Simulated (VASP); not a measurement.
# MgSc4Br12 (P-3m1) in VASP: single point with PBE+D3(BJ)

Aim: the single point of MgSc4Br12 with PBE+D3(BJ).

All numbers are computed with VASP 6.6.1; they aren't measurements. Logs are shortened: lines on timing, memory, paths and dates and some standing lists are left out, and cuts for length are marked.

## 1. The cell of the first run

It takes space group P-3m1 (No. 164, trigonal). The conventional cell has a = 9.568 Å, b = 9.568 Å, c = 7.003 Å, α = 90.00°, β = 90.00°, γ = 120.00°. Sc (site symmetry 3m) has 6 Br at 2.67 Å and 2 Sc at 3.50 Å within 3.6 Å. Within 3.6 Å of Sc (site symmetry 3m) lie 6 Br at 2.67 Å and 2 Sc at 3.50 Å. Br (site symmetry m) has 2 Sc at 2.67 Å and 4 Br at 3.49 to 3.50 Å and 1 Mg at 3.62 Å within 3.7 Å. Br (site symmetry m) has 2 Sc at 2.67 Å and 4 Br at 3.49 to 3.50 Å within 3.6 Å. Mg (site symmetry -3m) has 12 Br at 3.62 to 4.38 Å within 4.8 Å.

## 2. Single point, PBE+D3(BJ)

INCAR reads:

```
SYSTEM = MgSc4Br12
PREC = Accurate
ENCUT = 520
EDIFF = 1E-6
ISMEAR = 0
SIGMA = 0.1
LREAL = Auto
LASPH = .TRUE.
NELM = 100
ALGO = Normal
ISIF = 2
LWAVE = .FALSE.
LCHARG = .TRUE.
GGA = PE
IVDW = 12
LELF = .TRUE.
LVHAR = .TRUE.
NBANDS = 79
```

KPOINTS reads:

```
regular mesh
0
G
  3 3 4
  0 0 0
```

POSCAR reads:

```
MgSc4Br12
1.0
    9.5676708152      0.0000000000      0.0000000000
   -4.7838354076      8.2858459810      0.0000000000
    0.0000000000      0.0000000000      7.0028044113
Sc Br Mg
4 12 1
Direct
    0.3333333333      0.6666666667      0.3750000000
    0.3333333333      0.6666666667      0.8750000000
    0.6666666667      0.3333333333      0.1250000000
    0.6666666667      0.3333333333      0.6250000000
    0.2117562554      0.4235125108      0.1250000000
    0.2117562554      0.4235125108      0.6250000000
    0.5764874892      0.7882437446      0.1250000000
    0.5764874892      0.7882437446      0.6250000000
    0.2117562554      0.7882437446      0.1250000000
    0.2117562554      0.7882437446      0.6250000000
    0.7882437446      0.5764874892      0.3750000000
    0.7882437446      0.5764874892      0.8750000000
    0.4235125108      0.2117562554      0.3750000000
    0.4235125108      0.2117562554      0.8750000000
    0.7882437446      0.2117562554      0.3750000000
    0.7882437446      0.2117562554      0.8750000000
    0.0000000000      0.0000000000      0.0000000000
```

Potentials or basis: VASP PAW PBE potentials, release 64 (Sc_sv, Br, Mg).

Launch:

```console
$ cat potpaw_PBE.64/Sc_sv/POTCAR potpaw_PBE.64/Br/POTCAR potpaw_PBE.64/Mg/POTCAR > POTCAR
$ mpirun -np 1 vasp_std > vasp.out
```

OUTCAR:

```text
SYSTEM = MgSc4Br12
   PREC = Accurate
   ENCUT = 520
   EDIFF = 1E-6
   ISMEAR = 0
   LREAL = Auto
   LASPH = .TRUE.
   NELM = 100
   ISIF = 2
   GGA = PE
   IVDW = 12
 IVDW          = 12

 ion  position               nearest neighbor table
   1  0.333  0.667  0.375-   9 2.67  10 2.67   5 2.67   6 2.67   7 2.67   8 2.67
   2  0.333  0.667  0.875-   9 2.67  10 2.67   5 2.67   6 2.67   7 2.67   8 2.67
   3  0.667  0.333  0.125-  15 2.67  16 2.67  11 2.67  12 2.67  13 2.67  14 2.67
   4  0.667  0.333  0.625-  15 2.67  16 2.67  11 2.67  12 2.67  13 2.67  14 2.67
   5  0.212  0.424  0.125-   1 2.67   2 2.67
   6  0.212  0.424  0.625-   1 2.67   2 2.67
   7  0.576  0.788  0.125-   1 2.67   2 2.67
   8  0.576  0.788  0.625-   1 2.67   2 2.67
   9  0.212  0.788  0.125-   1 2.67   2 2.67
  10  0.212  0.788  0.625-   1 2.67   2 2.67
  11  0.788  0.576  0.375-   3 2.67   4 2.67
  12  0.788  0.576  0.875-   3 2.67   4 2.67
  13  0.424  0.212  0.375-   3 2.67   4 2.67
  14  0.424  0.212  0.875-   3 2.67   4 2.67
  15  0.788  0.212  0.375-   3 2.67   4 2.67
  16  0.788  0.212  0.875-   3 2.67   4 2.67
  17  0.000  0.000  0.000-

  LATTYP: Found a hexagonal cell.
 ALAT       =     9.5676708152
 C/A-ratio  =     0.7319236360

  Lattice vectors:

 A1 = (   9.5676708152,   0.0000000000,   0.0000000000)
 A2 = (  -4.7838354076,   8.2858459810,   0.0000000000)
 A3 = (   0.0000000000,   0.0000000000,   7.0028044113)

Analysis of symmetry for initial positions (statically):
=====================================================================
 Subroutine PRICEL returns:
 Original cell was already a primitive cell.

 Routine SETGRP: Setting up the symmetry group for a
 hexagonal supercell.

 Subroutine GETGRP returns: Found 12 space group operations
 (whereof 12 operations were pure point group operations)
 out of a pool of 24 trial point group operations.

The static configuration has the point symmetry D_3d.

Analysis of symmetry for dynamics (positions and initial velocities):
=====================================================================
 Subroutine PRICEL returns:
 Original cell was already a primitive cell.

 Routine SETGRP: Setting up the symmetry group for a
 hexagonal supercell.

 Subroutine GETGRP returns: Found 12 space group operations
 (whereof 12 operations were pure point group operations)
 out of a pool of 24 trial point group operations.

The dynamic configuration has the point symmetry D_3d.

 Subroutine INISYM returns: Found 12 space group operations
 (whereof 12 operations are pure point group operations),
 and found     1 'primitive' translations

----------------------------------------------------------------------------------------

                                     Primitive cell

  volume of cell :     555.1561

  direct lattice vectors                    reciprocal lattice vectors
     9.567670815  0.000000000  0.000000000     0.104518646  0.060343868  0.000000000
    -4.783835408  8.285845981  0.000000000     0.000000000  0.120687737  0.000000000
     0.000000000  0.000000000  7.002804411     0.000000000  0.000000000  0.142799933

  length of vectors
     9.567670815  9.567670815  7.002804411     0.120687737  0.120687737  0.142799933

  position of ions in fractional coordinates (direct lattice)
     0.333333333  0.666666667  0.375000000
     0.333333333  0.666666667  0.875000000
     0.666666667  0.333333333  0.125000000
     0.666666667  0.333333333  0.625000000
     0.211756255  0.423512511  0.125000000
     0.211756255  0.423512511  0.625000000
[... 9 lines left out ...]
     0.788243745  0.211756255  0.875000000
     0.000000000  0.000000000  0.000000000

  ion indices of the primitive-cell ions
   primitive index   ion index
                 1           1
                 2           2
                 3           3
                 4           4
                 5           5
                 6           6
[... 9 lines left out ...]
                16          16
                17          17

----------------------------------------------------------------------------------------

 KPOINTS: regular mesh

Automatic generation of k-mesh.
 Grid dimensions read from file:
 generate k-points for:    3    3    4

 Generating k-lattice:

  Cartesian coordinates                     Fractional coordinates (reciprocal lattice)
     0.034839549  0.020114623  0.000000000     0.333333333  0.000000000  0.000000000
     0.000000000  0.040229246  0.000000000     0.000000000  0.333333333  0.000000000
     0.000000000  0.000000000  0.035699983     0.000000000  0.000000000  0.250000000

  Length of vectors
     0.040229246  0.040229246  0.035699983

  Shift w.r.t. Gamma in fractional coordinates (k-lattice)
     0.000000000  0.000000000  0.000000000

 Subroutine IBZKPT returns following result:
 ===========================================

 Found     10 irreducible k-points:

 Following reciprocal coordinates:
            Coordinates               Weight
  0.000000  0.000000  0.000000      1.000000
  0.333333  0.000000  0.000000      6.000000
  0.333333  0.333333  0.000000      2.000000
  0.000000  0.000000  0.250000      2.000000
  0.333333  0.000000  0.250000      6.000000
  0.000000  0.333333  0.250000      6.000000
  0.333333  0.333333  0.250000      4.000000
  0.000000  0.000000  0.500000      1.000000
  0.333333  0.000000  0.500000      6.000000
  0.333333  0.333333  0.500000      2.000000
   k-points           NKPTS =     10   k-points in BZ     NKDIM =     10   number of bands    NBANDS=     79
   number of dos      NEDOS =    301   number of ions     NIONS =     17
   total plane-waves  NPLWV = 279936
   dimension x,y,z NGX =    72 NGY =   72 NGZ =   54
   dimension x,y,z NGXF=   144 NGYF=  144 NGZF=  108
   ions per type =               4  12   1
   NGX,Y,Z   is equivalent  to a cutoff of  12.51, 12.51, 12.82 a.u.
   NGXF,Y,Z  is equivalent  to a cutoff of  25.02, 25.02, 25.64 a.u.
 SYSTEM =  MgSc4Br12
   PREC   = accura    normal or accurate (medium, high low for compatibility)
   ISTART =      0    job   : 0-new  1-cont  2-samecut
   ICHARG =      2    charge: 1-file 2-atom 10-const
   ISPIN  =      1    spin polarized calculation?
   LNONCOLLINEAR =      F non collinear calculations
   LSORBIT =      F    spin-orbit coupling
   LASPH  =      T    aspherical Exc in radial PAW
   ENCUT  =  520.0 eV  38.22 Ry    6.18 a.u.  17.79 17.79 13.02*2*pi/ulx,y,z
   NELM   =    100;   NELMIN=  2; NELMDL= -5     # of ELM steps
   EDIFF  = 0.1E-05   stopping-criterion for ELM
   LREAL  =      T    real-space projection
   EDIFFG = 0.1E-04   stopping-criterion for IOM
   NSW    =      0    number of steps for IOM
   IBRION =     -1    ionic relax: 0-MD 1-quasi-New 2-CG
   NFREE  =      0    steps in history (QN), initial steepest desc. (CG)
   ISIF   =      2    stress and relaxation
   ISYM   =      2    0-nonsym 1-usesym 2-fastsym
   POTIM  = 0.5000    time-step for ionic-motion
   TEBEG  =    0.0;   TEEND  =   0.0 temperature during run
   PSTRESS=    0.0 pullay stress
   NELECT =     130.0000    total number of electrons
   NUPDOWN=      -1.0000    fix difference up-down
   EMIN   =  10.00;   EMAX   =-10.00  energy-range for DOS
   EFERMI =   0.00;   METHOD = LEGACY
   ISMEAR =     0;   SIGMA  =   0.10  broadening in eV -4-tet -1-fermi 0-gaus
   EFERMI_NEDOS =   21; number of points for ismear=-14 and -15
   IALGO  =     38    algorithm
   IMIX   =      4    mixing-type and parameters
     AMIX     =   0.40;   BMIX     =  1.00
     AMIX_MAG =   1.60;   BMIX_MAG =  1.00
  volume/ion in A,a.u.               =      32.66       220.38
  Fermi-wavevector in a.u.,A,eV,Ry     =   1.009061  1.906850 13.853519  1.018205
  Thomas-Fermi vector in A             =   2.141967
   LORBIT       =      0    0 simple, 1 ext, 2 COOP (PROOUT), +10 PAW based schemes
   GGA     = PE    functional components
   LHFCALC =     F    Hartree Fock is set to
   AEXX    =    0.0000 exact exchange contribution
   IVDW    =    12    specifies the selected vdW correction
   LEPSILON=     F    determine dielectric tensor
   LRPA    =     F    only Hartree local field effects (RPA)
 non-spin polarized calculation
 Gauss-broadening in eV      SIGMA  =   0.10
  energy-cutoff  :      520.00
  volume of cell :      555.16
 maximum number of plane-waves:     14990
 NGX is ok and might be reduce to    72
   NGX = 35   NGY = 35   NGZ = 27

 number of electron     129.9999971 magnetization

 Free energy of the ion-electron system (eV)
  ---------------------------------------------------
  ext. energy  EPLUGINS =         0.00000000
  ---------------------------------------------------
  free energy    TOTEN  =       -71.35584721 eV

  energy without entropy =      -71.34561773  energy(sigma->0) =      -71.35073247

 E-fermi :   1.9120     XC(G=0):  -7.8355

 val. band max:        1.8685772599   @ k =   0.3333   0.3333   0.0000
 cond. band min:       1.9848755310   @ k =   0.3333   0.3333   0.0000
 fundamental gap:      0.1162982711
 Fermi energy:         1.9120154084

 k-point     1 :       0.0000    0.0000    0.0000
  band No.  band energies     occupation
      1     -49.1207      2.00000
      2     -49.1206      2.00000
      3     -49.1102      2.00000
      4     -49.1102      2.00000
      5     -27.7737      2.00000
      6     -27.7737      2.00000
[... 69 lines left out ...]
     76       3.7523      0.00000
     77       3.7612      0.00000

 k-point     2 :       0.3333    0.0000    0.0000
  band No.  band energies     occupation
      1     -49.1206      2.00000
      2     -49.1206      2.00000
      3     -49.1102      2.00000
      4     -49.1102      2.00000
      5     -27.7737      2.00000
      6     -27.7736      2.00000
[... 69 lines left out ...]
     76       3.7554      0.00000
     77       3.7654      0.00000

 k-point     3 :       0.3333    0.3333    0.0000
  band No.  band energies     occupation
      1     -49.1207      2.00000
      2     -49.1207      2.00000
      3     -49.1102      2.00000
      4     -49.1102      2.00000
      5     -27.7737      2.00000
      6     -27.7736      2.00000
[... 69 lines left out ...]
     76       3.7566      0.00000
     77       3.7663      0.00000

 k-point     4 :       0.0000    0.0000    0.2500
  band No.  band energies     occupation
      1     -49.1195      2.00000
      2     -49.1195      2.00000
      3     -49.1113      2.00000
      4     -49.1113      2.00000
      5     -27.7704      2.00000
      6     -27.7704      2.00000
[... 69 lines left out ...]
     76       3.4301      0.00000
     77       3.5494      0.00000

 k-point     5 :       0.3333    0.0000    0.2500
  band No.  band energies     occupation
      1     -49.1195      2.00000
      2     -49.1195      2.00000
      3     -49.1113      2.00000
      4     -49.1113      2.00000
      5     -27.7704      2.00000
      6     -27.7704      2.00000
[... 69 lines left out ...]
     76       3.4504      0.00000
     77       3.5210      0.00000

 k-point     6 :       0.0000    0.3333    0.2500
  band No.  band energies     occupation
      1     -49.1195      2.00000
      2     -49.1195      2.00000
      3     -49.1113      2.00000
      4     -49.1113      2.00000
      5     -27.7704      2.00000
      6     -27.7704      2.00000
[... 69 lines left out ...]
     76       3.4428      0.00000
     77       3.5271      0.00000

 k-point     7 :       0.3333    0.3333    0.2500
  band No.  band energies     occupation
      1     -49.1195      2.00000
      2     -49.1195      2.00000
      3     -49.1113      2.00000
      4     -49.1113      2.00000
      5     -27.7705      2.00000
      6     -27.7703      2.00000
[... 69 lines left out ...]
     76       3.4823      0.00000
     77       3.4824      0.00000

 k-point     8 :       0.0000    0.0000    0.5000
  band No.  band energies     occupation
      1     -49.1180      2.00000
      2     -49.1180      2.00000
      3     -49.1129      2.00000
      4     -49.1129      2.00000
      5     -27.7637      2.00000
      6     -27.7637      2.00000
[... 69 lines left out ...]
     76       3.2713      0.00000
     77       3.2741      0.00000

 k-point     9 :       0.3333    0.0000    0.5000
  band No.  band energies     occupation
      1     -49.1180      2.00000
      2     -49.1180      2.00000
      3     -49.1129      2.00000
      4     -49.1129      2.00000
      5     -27.7637      2.00000
      6     -27.7637      2.00000
[... 69 lines left out ...]
     76       3.2596      0.00000
     77       3.2673      0.00000

 k-point    10 :       0.3333    0.3333    0.5000
  band No.  band energies     occupation
      1     -49.1180      2.00000
      2     -49.1180      2.00000
      3     -49.1129      2.00000
      4     -49.1129      2.00000
      5     -27.7637      2.00000
      6     -27.7636      2.00000
[... 69 lines left out ...]
     76       3.2490      0.00000
     77       3.2691      0.00000
 [bands above 77 left out]

------------------------ aborting loop because EDIFF is reached ----------------------------------------

 Edisp (eV)   -4.12394

 E8    (eV) :    -1.7301

  FORCE on cell =-STRESS in cart. coord.  units (eV):
  Direction    XX          YY          ZZ          XY          YZ          ZX
  --------------------------------------------------------------------------------------
  -------------------------------------------------------------------------------------
  Total       0.08621     0.08621     0.14376     0.00000     0.00000     0.00000
  in kB       0.24879     0.24879     0.41489     0.00000     0.00000     0.00000
  external pressure =        0.30 kB  Pullay stress =        0.00 kB

 VOLUME and BASIS-vectors are now :
 -----------------------------------------------------------------------------
  energy-cutoff  :      520.00
  volume of cell :      555.16
      direct lattice vectors                 reciprocal lattice vectors
     9.567670815  0.000000000  0.000000000     0.104518646  0.060343868  0.000000000
    -4.783835408  8.285845981  0.000000000     0.000000000  0.120687737  0.000000000
     0.000000000  0.000000000  7.002804411     0.000000000  0.000000000  0.142799933

 POSITION                                       TOTAL-FORCE (eV/Angst)
 -----------------------------------------------------------------------------------
     -0.00000      5.52390      2.62605        -0.000000     -0.000000      0.085392
     -0.00000      5.52390      6.12745        -0.000000     -0.000000     -0.058737
      4.78384      2.76195      0.87535        -0.000000     -0.000000      0.058737
      4.78384      2.76195      4.37675        -0.000000     -0.000000     -0.085392
     -0.00000      3.50916      0.87535        -0.000000     -0.104753     -0.010682
     -0.00000      3.50916      4.37675        -0.000000     -0.116910      0.024330
[... 9 lines left out ...]
      6.52865      1.75458      6.12745         0.090719     -0.052377      0.010682
      0.00000      0.00000      0.00000        -0.000000     -0.000000      0.000000
 -----------------------------------------------------------------------------------
    total drift:                                0.000000     -0.000000      0.000000

  FREE ENERGIE OF THE ION-ELECTRON SYSTEM (eV)
  ---------------------------------------------------
  free  energy   TOTEN  =       -75.4797828306 eV

  energy  without entropy=      -75.4695533582  energy(sigma->0) =      -75.47466809
```

Run time: 15 min. Hardware: 1 thread of Intel Xeon Platinum 8259CL at 2.50GHz (Skylake/Cascade Lake), shared host; peak memory 0.74 GiB.

What came out:

```
Free energy                : -75.4798 eV
Pressure                   : 0.0 GPa
Largest force              : 0.119 eV/Å
Band gap on the k mesh     : 0.12 eV
Dispersion energy per atom : -0.243 eV
```

Forces on the atoms (eV/Å):
```
Sc   0.000  0.000  0.085
Sc   0.000  0.000 -0.059
Sc   0.000  0.000  0.059
Sc   0.000  0.000 -0.085
Br   0.000 -0.105 -0.011
Br   0.000 -0.117  0.024
Br   0.091  0.052 -0.011
Br   0.101  0.058  0.024
Br  -0.091  0.052 -0.011
Br  -0.101  0.058  0.024
Br   0.000  0.117 -0.024
Br   0.000  0.105  0.011
Br  -0.101 -0.058 -0.024
Br  -0.091 -0.052  0.011
Br   0.101 -0.058 -0.024
Br   0.091 -0.052  0.011
Mg   0.000  0.000  0.000
```

Levels at points of the mesh, in eV from the valence-band top:
```tsv
k point	band 63	band 64	band 65	band 66	band 67	band 68
(0.00, 0.00, 0.00)	-2.38	-2.11	-0.66	0.24	0.33	1.01
(0.00, 0.00, 0.50)	-2.15	-2.09	-0.43	0.87	1.15	1.17
```

Caveat: semilocal functionals underestimate gaps, and a narrow one can read as zero.
